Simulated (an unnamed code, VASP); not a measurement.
# TiB: VASP beside the unnamed code

Aim: how closely do two programs agree when they are given the same cell, functional and k mesh? The cell is taken from a series of runs on this material, whose earlier steps may have relaxed, scaled, displaced or heated it; both programs get it as it stands.

Program: the unnamed code. Level of theory: plane waves, with VASP 6.6.1 beside it; PBE. Results are calculated unless marked as measured.

### Step 1. Set-up

It takes space group Pnma (No. 62, orthorhombic). The conventional cell has a = 6.120 Å, b = 3.060 Å, c = 4.560 Å, α = 90.00°, β = 90.00°, γ = 90.00°. Ti has 7 B at 2.34 to 2.54 Å nearest. Nearest to B lie 2 B at 1.83 Å and 7 Ti at 2.34 to 2.54 Å. Farther neighbours are not listed.

### Step 2. VASP: relaxation of cell and atoms, PBE

The relaxed volume is the usual yardstick between codes: in a stiff, nearly cubic crystal its relative difference is about their pressure difference at one cell divided by the bulk modulus.

Lines of VASP's logs that name or quote its potential files are left out.

Input file INCAR:

```
SYSTEM = TiB
PREC = Accurate
ENCUT = 500
EDIFF = 1E-07
NELM = 120
ISMEAR = 0
SIGMA = 0.1
LREAL = .FALSE.
ALGO = Normal
GGA = PE
NBANDS = 38
LASPH = .TRUE.
LORBIT = 11
LWAVE = .FALSE.
LCHARG = .FALSE.
ISIF = 3
IBRION = 2
NSW = 80
EDIFFG = -0.005
GGA_COMPAT = .FALSE.
NELMIN = 4
KPAR = 2
```

Input file POSCAR:

```
TiB
1.0
    6.1200000000      0.0000000000      0.0000000000
    0.0000000000      3.0600000000      0.0000000000
    0.0000000000      0.0000000000      4.5600000000
Ti B
4 4
Direct
    0.1770000000      0.2500000000      0.1230000000
    0.8230000000      0.7500000000      0.8770000000
    0.3230000000      0.7500000000      0.6230000000
    0.6770000000      0.2500000000      0.3770000000
    0.0290000000      0.2500000000      0.6030000000
    0.9710000000      0.7500000000      0.3970000000
    0.4710000000      0.7500000000      0.1030000000
    0.5290000000      0.2500000000      0.8970000000
```

Input file KPOINTS:

```
Automatic mesh
0
Gamma
6 10 8
0 0 0
```

PAW data sets: Ti_sv and B (PBE family, release 64).

Run with:

```sh
> mpirun -np 2 vasp_std
```

Numbers of over 12 decimals in the logs are rounded to 6 here.

The log of the run:

```text
[banner, memory and clock lines left out]
running    2 mpi-ranks, on    1 nodes
 distrk:  each k-point on    1 cores,    2 groups
 distr:  one band on    1 cores,    1 groups

 POSCAR found type information on POSCAR TiB
 POSCAR found :  2 types and       8 ions
 LDA part: xc-table for (Slater+PW92), standard interpolation
 POSCAR, INCAR and KPOINTS ok, starting setup
 FFT: planning ... GRIDC
 FFT: planning ... GRID_SOFT
 FFT: planning ... GRID
 WAVECAR not read
 entering main loop
       N       E                     dE             d eps       ncg     rms          rms(c)
DAV:   1     0.754708136871E+03    0.75471E+03   -0.28979E+04  9136   0.187E+03
DAV:   2     0.298449698772E+02   -0.72486E+03   -0.70698E+03  9120   0.569E+02
DAV:   3    -0.702010090430E+02   -0.10005E+03   -0.97736E+02 13730   0.183E+02
DAV:   4    -0.796985152775E+02   -0.94975E+01   -0.94561E+01 13646   0.527E+01
DAV:   5    -0.801389764908E+02   -0.44046E+00   -0.44020E+00 13812   0.105E+01    0.280E+01
DAV:   6    -0.643817970579E+02    0.15757E+02   -0.10920E+02 12212   0.647E+01    0.547E+00
DAV:   7    -0.647941105217E+02   -0.41231E+00   -0.89251E+00 13056   0.155E+01    0.495E+00
DAV:   8    -0.648227345197E+02   -0.28624E-01   -0.29030E-01 12600   0.316E+00    0.299E+00
DAV:   9    -0.648522579172E+02   -0.29523E-01   -0.14279E-01 12748   0.248E+00    0.582E-01
DAV:  10    -0.648519632389E+02    0.29468E-03   -0.63517E-02 13084   0.157E+00    0.187E-01
DAV:  11    -0.648522299305E+02   -0.26669E-03   -0.45384E-03 12448   0.433E-01    0.572E-02
DAV:  12    -0.648522433199E+02   -0.13389E-04   -0.50366E-04 12892   0.114E-01    0.355E-02
DAV:  13    -0.648522226862E+02    0.20634E-04   -0.73077E-05 13108   0.472E-02    0.476E-03
DAV:  14    -0.648522238717E+02   -0.11855E-05   -0.59333E-06 14246   0.126E-02    0.181E-03
DAV:  15    -0.648522241015E+02   -0.22973E-06   -0.48193E-07  9214   0.396E-03    0.212E-03
DAV:  16    -0.648522241192E+02   -0.17757E-07   -0.58581E-08  6420   0.192E-03
   1 F= -.64852224E+02 E0= -.64840922E+02  d E =-.648522E+02
[...]
2 F= -.64862114E+02 E0= -.64850978E+02  d E =-.989010E-02
[...]
3 F= -.64862117E+02 E0= -.64850985E+02  d E =-.989293E-02
[...]
4 F= -.64864040E+02 E0= -.64852920E+02  d E =-.192301E-02
[...]
5 F= -.64864336E+02 E0= -.64853212E+02  d E =-.221941E-02
[...]
6 F= -.64864567E+02 E0= -.64853425E+02  d E =-.230161E-03
[...]
7 F= -.64864597E+02 E0= -.64853447E+02  d E =-.260255E-03
 curvature:  -0.79 expect dE=-0.328E-04 dE for cont linesearch -0.246E-08
 trial: gam= 0.11066 g(F)=  0.694E-05 g(S)=  0.347E-04 ort = 0.111E-05 (trialstep = 0.105E+01)
 search vector abs. value=  0.468E-04
 bond charge predicted
       N       E                     dE             d eps       ncg     rms          rms(c)
DAV:   1    -0.648645517447E+02    0.45044E-04   -0.60413E-03 11348   0.113E+00    0.520E-02
DAV:   2    -0.648646293439E+02   -0.77599E-04   -0.12905E-03  9250   0.266E-01    0.340E-02
DAV:   3    -0.648646115420E+02    0.17802E-04   -0.70572E-05 13134   0.727E-02    0.107E-02
DAV:   4    -0.648646101251E+02    0.14169E-05   -0.13226E-05 12276   0.263E-02    0.378E-03
DAV:   5    -0.648646098611E+02    0.26399E-06   -0.12839E-06 12680   0.814E-03    0.165E-03
DAV:   6    -0.648646096516E+02    0.20956E-06   -0.30018E-07  8292   0.519E-03    0.584E-04
DAV:   7    -0.648646096330E+02    0.18509E-07   -0.45072E-08  5964   0.190E-03
   8 F= -.64864610E+02 E0= -.64853453E+02  d E =-.129212E-04
 trial-energy change:   -0.000013  1 .order   -0.000013   -0.000044    0.000017
 step:   0.7526(harm=  0.7526)  dis= 0.00033  next Energy=   -64.864612 (dE=-0.157E-04)
 reached required accuracy - stopping structural energy minimisation
```

From OUTCAR (step 2):

```text
ion  position               nearest neighbor table
   1  0.177  0.250  0.123-   6 2.34   6 2.34   7 2.36   7 2.36   5 2.37   8 2.39   5 2.54   2 2.88
                             2 2.88   3 2.89   3 2.89   3 2.89   3 2.89
   2  0.823  0.750  0.877-   5 2.34   5 2.34   8 2.36   8 2.36   6 2.37   7 2.39   6 2.54   1 2.88
                             1 2.88   4 2.89   4 2.89   4 2.89   4 2.89
   3  0.323  0.750  0.623-   8 2.34   8 2.34   5 2.36   5 2.36   7 2.37   6 2.39   7 2.54   4 2.88
                             4 2.88   1 2.89   1 2.89   1 2.89   1 2.89
   4  0.677  0.250  0.377-   7 2.34   7 2.34   6 2.36   6 2.36   8 2.37   5 2.39   8 2.54   3 2.88
                             3 2.88   2 2.89   2 2.89   2 2.89   2 2.89
   5  0.029  0.250  0.603-   6 1.83   6 1.83   2 2.34   2 2.34   3 2.36   3 2.36   1 2.37   4 2.39
                             1 2.54
   6  0.971  0.750  0.397-   5 1.83   5 1.83   1 2.34   1 2.34   4 2.36   4 2.36   2 2.37   3 2.39
                             2 2.54
   7  0.471  0.750  0.103-   8 1.83   8 1.83   4 2.34   4 2.34   1 2.36   1 2.36   3 2.37   2 2.39
                             3 2.54
   8  0.529  0.250  0.897-   7 1.83   7 1.83   3 2.34   3 2.34   2 2.36   2 2.36   4 2.37   1 2.39
                             4 2.54

  LATTYP: Found a simple orthorhombic cell.
 ALAT       =     3.0600000000
 B/A-ratio  =     1.4901960784
 C/A-ratio  =     2.0000000000

 Subroutine GETGRP returns: Found  8 space group operations
 (whereof  2 operations were pure point group operations)

The static configuration has the point symmetry S_2 .
 The point group associated with its full space group is D_2h.

 Found    120 irreducible k-points:

   k-points           NKPTS =    120   k-points in BZ     NKDIM =    120   number of bands    NBANDS=     38

   dimension x,y,z NGX =    48 NGY =   24 NGZ =   36
   dimension x,y,z NGXF=    96 NGYF=   48 NGZF=   72

   ENCUT  =  500.0 eV  36.75 Ry    6.06 a.u.  11.16  5.58  8.31*2*pi/ulx,y,z

   NELECT =      60.0000    total number of electrons

 k-points in reciprocal lattice and weights: Automatic mesh
   0.00000000  0.00000000  0.00000000       0.002
   0.16666667  0.00000000  0.00000000       0.004
   0.33333333  0.00000000  0.00000000       0.004
   0.50000000  0.00000000  0.00000000       0.002
   0.00000000  0.10000000  0.00000000       0.004
   0.16666667  0.10000000  0.00000000       0.008
   0.33333333  0.10000000  0.00000000       0.008
   0.50000000  0.10000000  0.00000000       0.004
   0.00000000  0.20000000  0.00000000       0.004
[...]
0.33333333  0.50000000  0.50000000       0.004
   0.50000000  0.50000000  0.50000000       0.002

 average (electrostatic) potential at core
       1 -71.6013       2 -71.6013       3 -71.6013       4 -71.6013       5 -22.8056
       6 -22.8056       7 -22.8056       8 -22.8056

 E-fermi :   8.7019

 k-point     1 :       0.0000    0.0000    0.0000
  band No.  band energies     occupation
    ...
     24       6.2313      2.00000
     25       6.7188      2.00000
     26       7.3867      2.00000
     27       7.6603      2.00000
     28       8.0403      2.00000
     29       9.3084      0.00000
     30       9.5069      0.00000
     31       9.6312      0.00000
     32       9.9013      0.00000
     33      10.1729      0.00000
    ...

 k-point     2 :       0.1667    0.0000    0.0000
  band No.  band energies     occupation
    ...
     24       6.4756      2.00000
     25       6.8416      2.00000
     26       7.3997      2.00000
     27       7.5127      2.00000
     28       7.9802      2.00000
     29       9.2419      0.00000
     30       9.5535      0.00000
     31       9.5657      0.00000
     32       9.6207      0.00000
     33      10.3746      0.00000
    ...

 k-point     3 :       0.3333    0.0000    0.0000
  band No.  band energies     occupation
    ...
     24       6.9605      2.00000
     25       7.0973      2.00000
     26       7.1838      2.00000
     27       7.4595      2.00000
     28       7.7967      2.00000
     29       9.1487      0.00000
     30       9.2745      0.00000
     31       9.4777      0.00000
     32       9.6628      0.00000
     33      10.4128      0.00000
    ...

  Total       -0.0009475     -0.0261914      0.0125410      0.0000000      0.0000000      0.0000000
  in kB       -0.0178064     -0.4922133      0.2356829      0.0000000      0.0000000      0.0000000
  external PRESSURE =      -0.0914456 kB  Pullay stress =       0.0000000 kB

  energy-cutoff  :      500.00
  volume of cell :       85.25
      direct lattice vectors                 reciprocal lattice vectors
     6.110575041  0.000000000  0.000000000     0.163650719  0.000000000  0.000000000
     0.000000000  3.054060099 -0.000000000     0.000000000  0.327432980 -0.000000000
     0.000000000  0.000000000  4.568310240     0.000000000  0.000000000  0.218899319

 POSITION                                       TOTAL-FORCE (eV/Angst)
 -----------------------------------------------------------------------------------
      1.08440      0.76352      0.55859         0.002162     -0.000000     -0.000496
      5.02617      2.29055      4.00972        -0.002162      0.000000      0.000496
      1.97088      2.29055      2.84275        -0.002162     -0.000000     -0.000496
      4.13969      0.76352      1.72556         0.002162      0.000000      0.000496
      0.18247      0.76352      2.73521         0.000118      0.000000      0.001746
      5.92811      2.29055      1.83310        -0.000118     -0.000000     -0.001746
      2.87282      2.29055      0.45105        -0.000118      0.000000      0.001746
      3.23776      0.76352      4.11726         0.000118     -0.000000     -0.001746
 -----------------------------------------------------------------------------------
    total drift:                               -0.000000      0.000000     -0.000000

  FREE ENERGIE OF THE ION-ELECTRON SYSTEM (eV)
  ---------------------------------------------------
  free  energy   TOTEN  =       -64.8646096330 eV

  energy  without entropy=      -64.8422964349  energy(sigma->0) =      -64.85345303

 reached required accuracy - stopping structural energy minimisation

 total charge
# of ion       s       p       d       tot
------------------------------------------
    1        2.203   6.213   1.920  10.335
    2        2.203   6.213   1.920  10.335
    3        2.203   6.213   1.920  10.335
    4        2.203   6.213   1.920  10.335
    5        0.689   1.217   0.000   1.905
    6        0.689   1.217   0.000   1.905
    7        0.689   1.217   0.000   1.905
    8        0.689   1.217   0.000   1.905
--------------------------------------------------
tot         11.565  29.719   7.678  48.962

[... 3 further parts left out ...]
```

CONTCAR:

```
TiB
   1.00000000000000
     6.1105750407180315    0.0000000000000000    0.0000000000000000
     0.0000000000000000    3.0540600989851967   -0.0000000000000000
     0.0000000000000000    0.0000000000000000    4.5683102400421625
  Ti              B
     4     4
Direct
     0.1774633118114987    0.2500000000000000    0.1222756394106057
     0.8225366881885012    0.7500000000000000    0.8777243605893945
     0.3225366881885013    0.7500000000000000    0.6222756394106055
     0.6774633118114988    0.2500000000000000    0.3777243605893943
     0.0298611995521815    0.2500000000000000    0.5987354877147054
     0.9701388004478185    0.7500000000000000    0.4012645122852944
     0.4701388004478185    0.7500000000000000    0.0987354877147056
     0.5298611995521815    0.2500000000000000    0.9012645122852946
```

The run keeps the 8 symmetry operations of its start, so it cannot find a distortion of lower symmetry.

(Part 1 of 2 ends here.)

[Lines on the potential files, build, host, timing and source positions are cut from VASP's logs without a mark.]

[Logs are printed without paths, hosts, clocks, repeated set-up lines and the standing remarks that a program may print on its own settings, such as how far it seeks lower states.]

[Hosts, paths, dates, database ids (printed as entryN), source tags and the programs' standing remarks are cut or masked in the printed files.]

[VASP runs that did not converge can be left out without a line of their own.]
